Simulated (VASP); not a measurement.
# ZrCu in VASP: a series of runs

Runs on ZrCu. Level: PBEsol. Tasks: single point.

All numbers are computed with VASP 6.6.1; they aren't measurements. Logs are shortened: lines on timing, memory, paths and dates and some standing lists are left out, and cuts for length are marked.

## 1. The cell of the first run

It takes space group Pm-3m (No. 221, cubic). Conventional cell: a = 3.253 Å, b = 3.253 Å, c = 3.253 Å, α = 90.00°, β = 90.00°, γ = 90.00°. Zr (site symmetry m-3m) has 8 Cu at 2.82 Å and 6 Zr at 3.25 Å within 3.7 Å. Cu (site symmetry m-3m) has 8 Zr at 2.82 Å and 6 Cu at 3.25 Å within 3.7 Å.

## 2. Single point, PBEsol

Input file INCAR:

```
SYSTEM = ZrCu
ALGO     = Normal         ! electronic algorithm
EDIFF    = 1E-6           ! SCF threshold, eV
ENCUT    = 520            ! plane-wave cutoff, eV
GGA      = PS             ! functional
ISIF     = 2              ! what is computed and relaxed
ISMEAR   = -1             ! smearing method
LASPH    = .True.         ! aspherical terms in the spheres
LCHARG   = .False.        ! write CHGCAR
LREAL    = .False.        ! projectors in reciprocal space
LWAVE    = .False.        ! write WAVECAR
NBANDS   = 18             ! bands
NELM     = 60             ! most SCF steps
PREC     = Accurate       ! precision mode
SIGMA    = 0.1            ! smearing width, eV
```

Input file KPOINTS:

```
k-points
0
Gamma
  11 11 11
  0 0 0
```

Input file POSCAR:

```
ZrCu
1.0
    3.2526600000      0.0000000000      0.0000000000
    0.0000000000      3.2526600000      0.0000000000
    0.0000000000      0.0000000000      3.2526600000
Zr Cu
1 1
Direct
    0.5000000000      0.5000000000      0.5000000000
    0.0000000000      0.0000000000      0.0000000000
```

Potentials or basis: VASP PAW PBE potentials, release 64 (Zr_sv, Cu).

Started as:

```console
cat potpaw_PBE.64/Zr_sv/POTCAR potpaw_PBE.64/Cu/POTCAR > POTCAR
mpirun -np 1 vasp_std > vasp.out
```

OUTCAR:

```text
SYSTEM = ZrCu
   EDIFF = 1E-6
   ENCUT = 520
   GGA = PS
   ISIF = 2
   ISMEAR = -1
   LASPH = .True.
   LREAL = .False.
   NELM = 60
   PREC = Accurate

 ion  position               nearest neighbor table
   1  0.500  0.500  0.500-   2 2.82   2 2.82   2 2.82   2 2.82   2 2.82   2 2.82   2 2.82   2 2.82

   2  0.000  0.000  0.000-   1 2.82   1 2.82   1 2.82   1 2.82   1 2.82   1 2.82   1 2.82   1 2.82

  LATTYP: Found a simple cubic cell.
 ALAT       =     3.2526600000

  Lattice vectors:

 A1 = (   3.2526600000,   0.0000000000,   0.0000000000)
 A2 = (   0.0000000000,   3.2526600000,   0.0000000000)
 A3 = (   0.0000000000,   0.0000000000,   3.2526600000)

Analysis of symmetry for initial positions (statically):
=====================================================================
 Subroutine PRICEL returns:
 Original cell was already a primitive cell.

 Routine SETGRP: Setting up the symmetry group for a
 simple cubic supercell.

 Subroutine GETGRP returns: Found 48 space group operations
 (whereof 48 operations were pure point group operations)
 out of a pool of 48 trial point group operations.

The static configuration has the point symmetry O_h .

Analysis of symmetry for dynamics (positions and initial velocities):
=====================================================================
 Subroutine PRICEL returns:
 Original cell was already a primitive cell.

 Routine SETGRP: Setting up the symmetry group for a
 simple cubic supercell.

 Subroutine GETGRP returns: Found 48 space group operations
 (whereof 48 operations were pure point group operations)
 out of a pool of 48 trial point group operations.

The dynamic configuration has the point symmetry O_h .

 Subroutine INISYM returns: Found 48 space group operations
 (whereof 48 operations are pure point group operations),
 and found     1 'primitive' translations

----------------------------------------------------------------------------------------

                                     Primitive cell

  volume of cell :      34.4125

  direct lattice vectors                    reciprocal lattice vectors
     3.252660000  0.000000000  0.000000000     0.307440679  0.000000000  0.000000000
     0.000000000  3.252660000  0.000000000     0.000000000  0.307440679  0.000000000
     0.000000000  0.000000000  3.252660000     0.000000000  0.000000000  0.307440679

  length of vectors
     3.252660000  3.252660000  3.252660000     0.307440679  0.307440679  0.307440679

  position of ions in fractional coordinates (direct lattice)
     0.500000000  0.500000000  0.500000000
     0.000000000  0.000000000  0.000000000

  ion indices of the primitive-cell ions
   primitive index   ion index
                 1           1
                 2           2

----------------------------------------------------------------------------------------

 KPOINTS: k-points

Automatic generation of k-mesh.
 Grid dimensions read from file:
 generate k-points for:   11   11   11

 Generating k-lattice:

  Cartesian coordinates                     Fractional coordinates (reciprocal lattice)
     0.027949153  0.000000000  0.000000000     0.090909091  0.000000000  0.000000000
     0.000000000  0.027949153  0.000000000     0.000000000  0.090909091  0.000000000
     0.000000000  0.000000000  0.027949153     0.000000000  0.000000000  0.090909091

  Length of vectors
     0.027949153  0.027949153  0.027949153

  Shift w.r.t. Gamma in fractional coordinates (k-lattice)
     0.000000000  0.000000000  0.000000000

 Subroutine IBZKPT returns following result:
 ===========================================

 Found     56 irreducible k-points:

 Following reciprocal coordinates:
            Coordinates               Weight
  0.000000  0.000000  0.000000      1.000000
  0.090909  0.000000  0.000000      6.000000
  0.181818  0.000000  0.000000      6.000000
  0.272727  0.000000  0.000000      6.000000
  0.363636  0.000000  0.000000      6.000000
  0.454545  0.000000  0.000000      6.000000
[... 16 lines left out ...]
  0.181818  0.090909  0.090909     24.000000
  0.272727  0.090909  0.090909     24.000000
 [... further k-points ...]
   k-points           NKPTS =     56   k-points in BZ     NKDIM =     56   number of bands    NBANDS=     18
   number of dos      NEDOS =    301   number of ions     NIONS =      2
   total plane-waves  NPLWV =  13824
   dimension x,y,z NGX =    24 NGY =   24 NGZ =   24
   dimension x,y,z NGXF=    48 NGYF=   48 NGZF=   48
   ions per type =               1   1
   NGX,Y,Z   is equivalent  to a cutoff of  12.27, 12.27, 12.27 a.u.
   NGXF,Y,Z  is equivalent  to a cutoff of  24.53, 24.53, 24.53 a.u.
 SYSTEM =  ZrCu
   PREC   = accura    normal or accurate (medium, high low for compatibility)
   ISTART =      0    job   : 0-new  1-cont  2-samecut
   ICHARG =      2    charge: 1-file 2-atom 10-const
   ISPIN  =      1    spin polarized calculation?
   LNONCOLLINEAR =      F non collinear calculations
   LSORBIT =      F    spin-orbit coupling
   LASPH  =      T    aspherical Exc in radial PAW
   ENCUT  =  520.0 eV  38.22 Ry    6.18 a.u.   6.05  6.05  6.05*2*pi/ulx,y,z
   NELM   =     60;   NELMIN=  2; NELMDL= -5     # of ELM steps
   EDIFF  = 0.1E-05   stopping-criterion for ELM
   LREAL  =      F    real-space projection
   EDIFFG = 0.1E-04   stopping-criterion for IOM
   NSW    =      0    number of steps for IOM
   IBRION =     -1    ionic relax: 0-MD 1-quasi-New 2-CG
   NFREE  =      0    steps in history (QN), initial steepest desc. (CG)
   ISIF   =      2    stress and relaxation
   ISYM   =      2    0-nonsym 1-usesym 2-fastsym
   POTIM  = 0.5000    time-step for ionic-motion
   TEBEG  =    0.0;   TEEND  =   0.0 temperature during run
   PSTRESS=    0.0 pullay stress
   NELECT =      23.0000    total number of electrons
   NUPDOWN=      -1.0000    fix difference up-down
   EMIN   =  10.00;   EMAX   =-10.00  energy-range for DOS
   EFERMI =   0.00;   METHOD = LEGACY
   ISMEAR =    -1;   SIGMA  =   0.10  broadening in eV -4-tet -1-fermi 0-gaus
   EFERMI_NEDOS =   21; number of points for ismear=-14 and -15
   IALGO  =     38    algorithm
   IMIX   =      4    mixing-type and parameters
     AMIX     =   0.40;   BMIX     =  1.00
     AMIX_MAG =   1.60;   BMIX_MAG =  1.00
  volume/ion in A,a.u.               =      17.21       116.11
  Fermi-wavevector in a.u.,A,eV,Ry     =   1.431349  2.704857 27.875059  2.048759
  Thomas-Fermi vector in A             =   2.551095
   LORBIT       =      0    0 simple, 1 ext, 2 COOP (PROOUT), +10 PAW based schemes
   GGA     = PS    functional components
   LHFCALC =     F    Hartree Fock is set to
   AEXX    =    0.0000 exact exchange contribution
   IVDW    =     0    specifies the selected vdW correction
   LEPSILON=     F    determine dielectric tensor
   LRPA    =     F    only Hartree local field effects (RPA)
 non-spin polarized calculation
  energy-cutoff  :      520.00
  volume of cell :       34.41
 maximum number of plane-waves:       943
   NGX = 13   NGY = 13   NGZ = 13

 number of electron      22.9999977 magnetization

 Free energy of the ion-electron system (eV)
  ---------------------------------------------------
  ext. energy  EPLUGINS =         0.00000000
  ---------------------------------------------------
  free energy    TOTEN  =       -13.64515301 eV

  energy without entropy =      -13.56179366  energy(sigma->0) =      -13.60347334

 E-fermi :   8.6072     XC(G=0): -11.8971

 val. band max:        8.5885201284   @ k =   0.1818   0.0909   0.0909
 cond. band min:       8.6409840881   @ k =   0.2727   0.1818   0.0000
 fundamental gap:      0.0524639597
 Fermi energy:         8.6071602559

 k-point     1 :       0.0000    0.0000    0.0000
  band No.  band energies     occupation
      1     -40.1097      2.00000
      2     -17.9492      2.00000
      3     -17.9492      2.00000
      4     -17.9492      2.00000
      5       1.3732      2.00000
      6       4.4666      2.00000
[... 10 lines left out ...]
     17      15.4975      0.00000
     18      15.4975      0.00000

 k-point     2 :       0.0909    0.0000    0.0000
  band No.  band energies     occupation
      1     -40.1065      2.00000
      2     -17.9896      2.00000
      3     -17.9460      2.00000
      4     -17.9460      2.00000
      5       1.5273      2.00000
      6       4.5118      2.00000
[... 10 lines left out ...]
     17      16.0708      0.00000
     18      16.0708      0.00000

 k-point     3 :       0.1818    0.0000    0.0000
  band No.  band energies     occupation
      1     -40.0976      2.00000
      2     -18.0963      2.00000
      3     -17.9373      2.00000
      4     -17.9373      2.00000
      5       1.9718      2.00000
      6       4.6389      2.00000
[... 10 lines left out ...]
     17      17.2639      0.00000
     18      17.2639      0.00000

 k-point     4 :       0.2727    0.0000    0.0000
  band No.  band energies     occupation
      1     -40.0860      2.00000
      2     -18.2331      2.00000
      3     -17.9258      2.00000
      4     -17.9258      2.00000
      5       2.6587      2.00000
      6       4.8205      2.00000
[... 10 lines left out ...]
     17      18.6501      0.00000
     18      18.6501      0.00000

 k-point     5 :       0.3636    0.0000    0.0000
  band No.  band energies     occupation
      1     -40.0754      2.00000
      2     -18.3559      2.00000
      3     -17.9152      2.00000
      4     -17.9152      2.00000
      5       3.5125      2.00000
      6       5.0073      2.00000
[... 10 lines left out ...]
     17      19.2575      0.00000
     18      20.1126      0.00000

 k-point     6 :       0.4545    0.0000    0.0000
  band No.  band energies     occupation
      1     -40.0690      2.00000
      2     -18.4278      2.00000
      3     -17.9089      2.00000
      4     -17.9089      2.00000
      5       4.3686      2.00000
      6       4.9930      2.00000
[... 307 lines left out ...]
 k-point    21 :       0.4545    0.4545    0.0000
  band No.  band energies     occupation
      1     -40.0303      2.00000
      2     -18.3547      2.00000
      3     -18.3533      2.00000
      4     -17.8647      2.00000
      5       3.8411      2.00000
      6       4.5171      2.00000
[... 10 lines left out ...]
     17      17.3750      0.00000
     18      17.6232      0.00000

 k-point    22 :       0.0909    0.0909    0.0909
  band No.  band energies     occupation
      1     -40.0999      2.00000
      2     -17.9882      2.00000
      3     -17.9798      2.00000
      4     -17.9798      2.00000
      5       1.8258      2.00000
      6       4.6214      2.00000
[... 10 lines left out ...]
     17      15.9109      0.00000
     18      16.1890      0.00000

 k-point    23 :       0.1818    0.0909    0.0909
  band No.  band energies     occupation
      1     -40.0912      2.00000
      2     -18.0885      2.00000
      3     -17.9752      2.00000
      4     -17.9707      2.00000
      5       2.2499      2.00000
      6       4.7293      2.00000
[... 10 lines left out ...]
     17      16.9553      0.00000
     18      17.0896      0.00000

 k-point    24 :       0.2727    0.0909    0.0909
  band No.  band energies     occupation
      1     -40.0797      2.00000
      2     -18.2236      2.00000
      3     -17.9625      2.00000
      4     -17.9589      2.00000
      5       2.8975      2.00000
      6       4.8814      2.00000
[... 10 lines left out ...]
     17      17.9244      0.00000
     18      18.3323      0.00000

 [... further k-points ...]
[... 5 lines left out ...]
  --------------------------------------------------------------------------------------
  -------------------------------------------------------------------------------------
  Total       -0.5841532     -0.5841532     -0.5841532     -0.0000000      0.0000000     -0.0000000
  in kB      -27.1970231    -27.1970231    -27.1970231     -0.0000000      0.0000000     -0.0000000
  external PRESSURE =     -27.1970231 kB  Pullay stress =       0.0000000 kB

 VOLUME and BASIS-vectors are now :
 -----------------------------------------------------------------------------
  energy-cutoff  :      520.00
  volume of cell :       34.41
      direct lattice vectors                 reciprocal lattice vectors
     3.252660000  0.000000000  0.000000000     0.307440679  0.000000000  0.000000000
     0.000000000  3.252660000  0.000000000     0.000000000  0.307440679  0.000000000
     0.000000000  0.000000000  3.252660000     0.000000000  0.000000000  0.307440679

 POSITION                                       TOTAL-FORCE (eV/Angst)
 -----------------------------------------------------------------------------------
      1.62633      1.62633      1.62633         0.000000      0.000000      0.000000
      0.00000      0.00000      0.00000         0.000000      0.000000      0.000000
 -----------------------------------------------------------------------------------
    total drift:                                0.000000      0.000000     -0.000000

  FREE ENERGIE OF THE ION-ELECTRON SYSTEM (eV)
  ---------------------------------------------------
  free  energy   TOTEN  =       -13.6451530108 eV

  energy  without entropy=      -13.5617936618  energy(sigma->0) =      -13.60347334
```

Run time: 23 s. Hardware: 1 thread of Intel Xeon 6975P-C, shared host; peak memory 0.16 GiB.

What came out:

```
Free energy : -13.6452 eV
Pressure    : -2.7 GPa
```

Caveat: the PAW data sets were made with another functional, which shifts forces and pressure a little.

(Continued in part 2 of 2.)
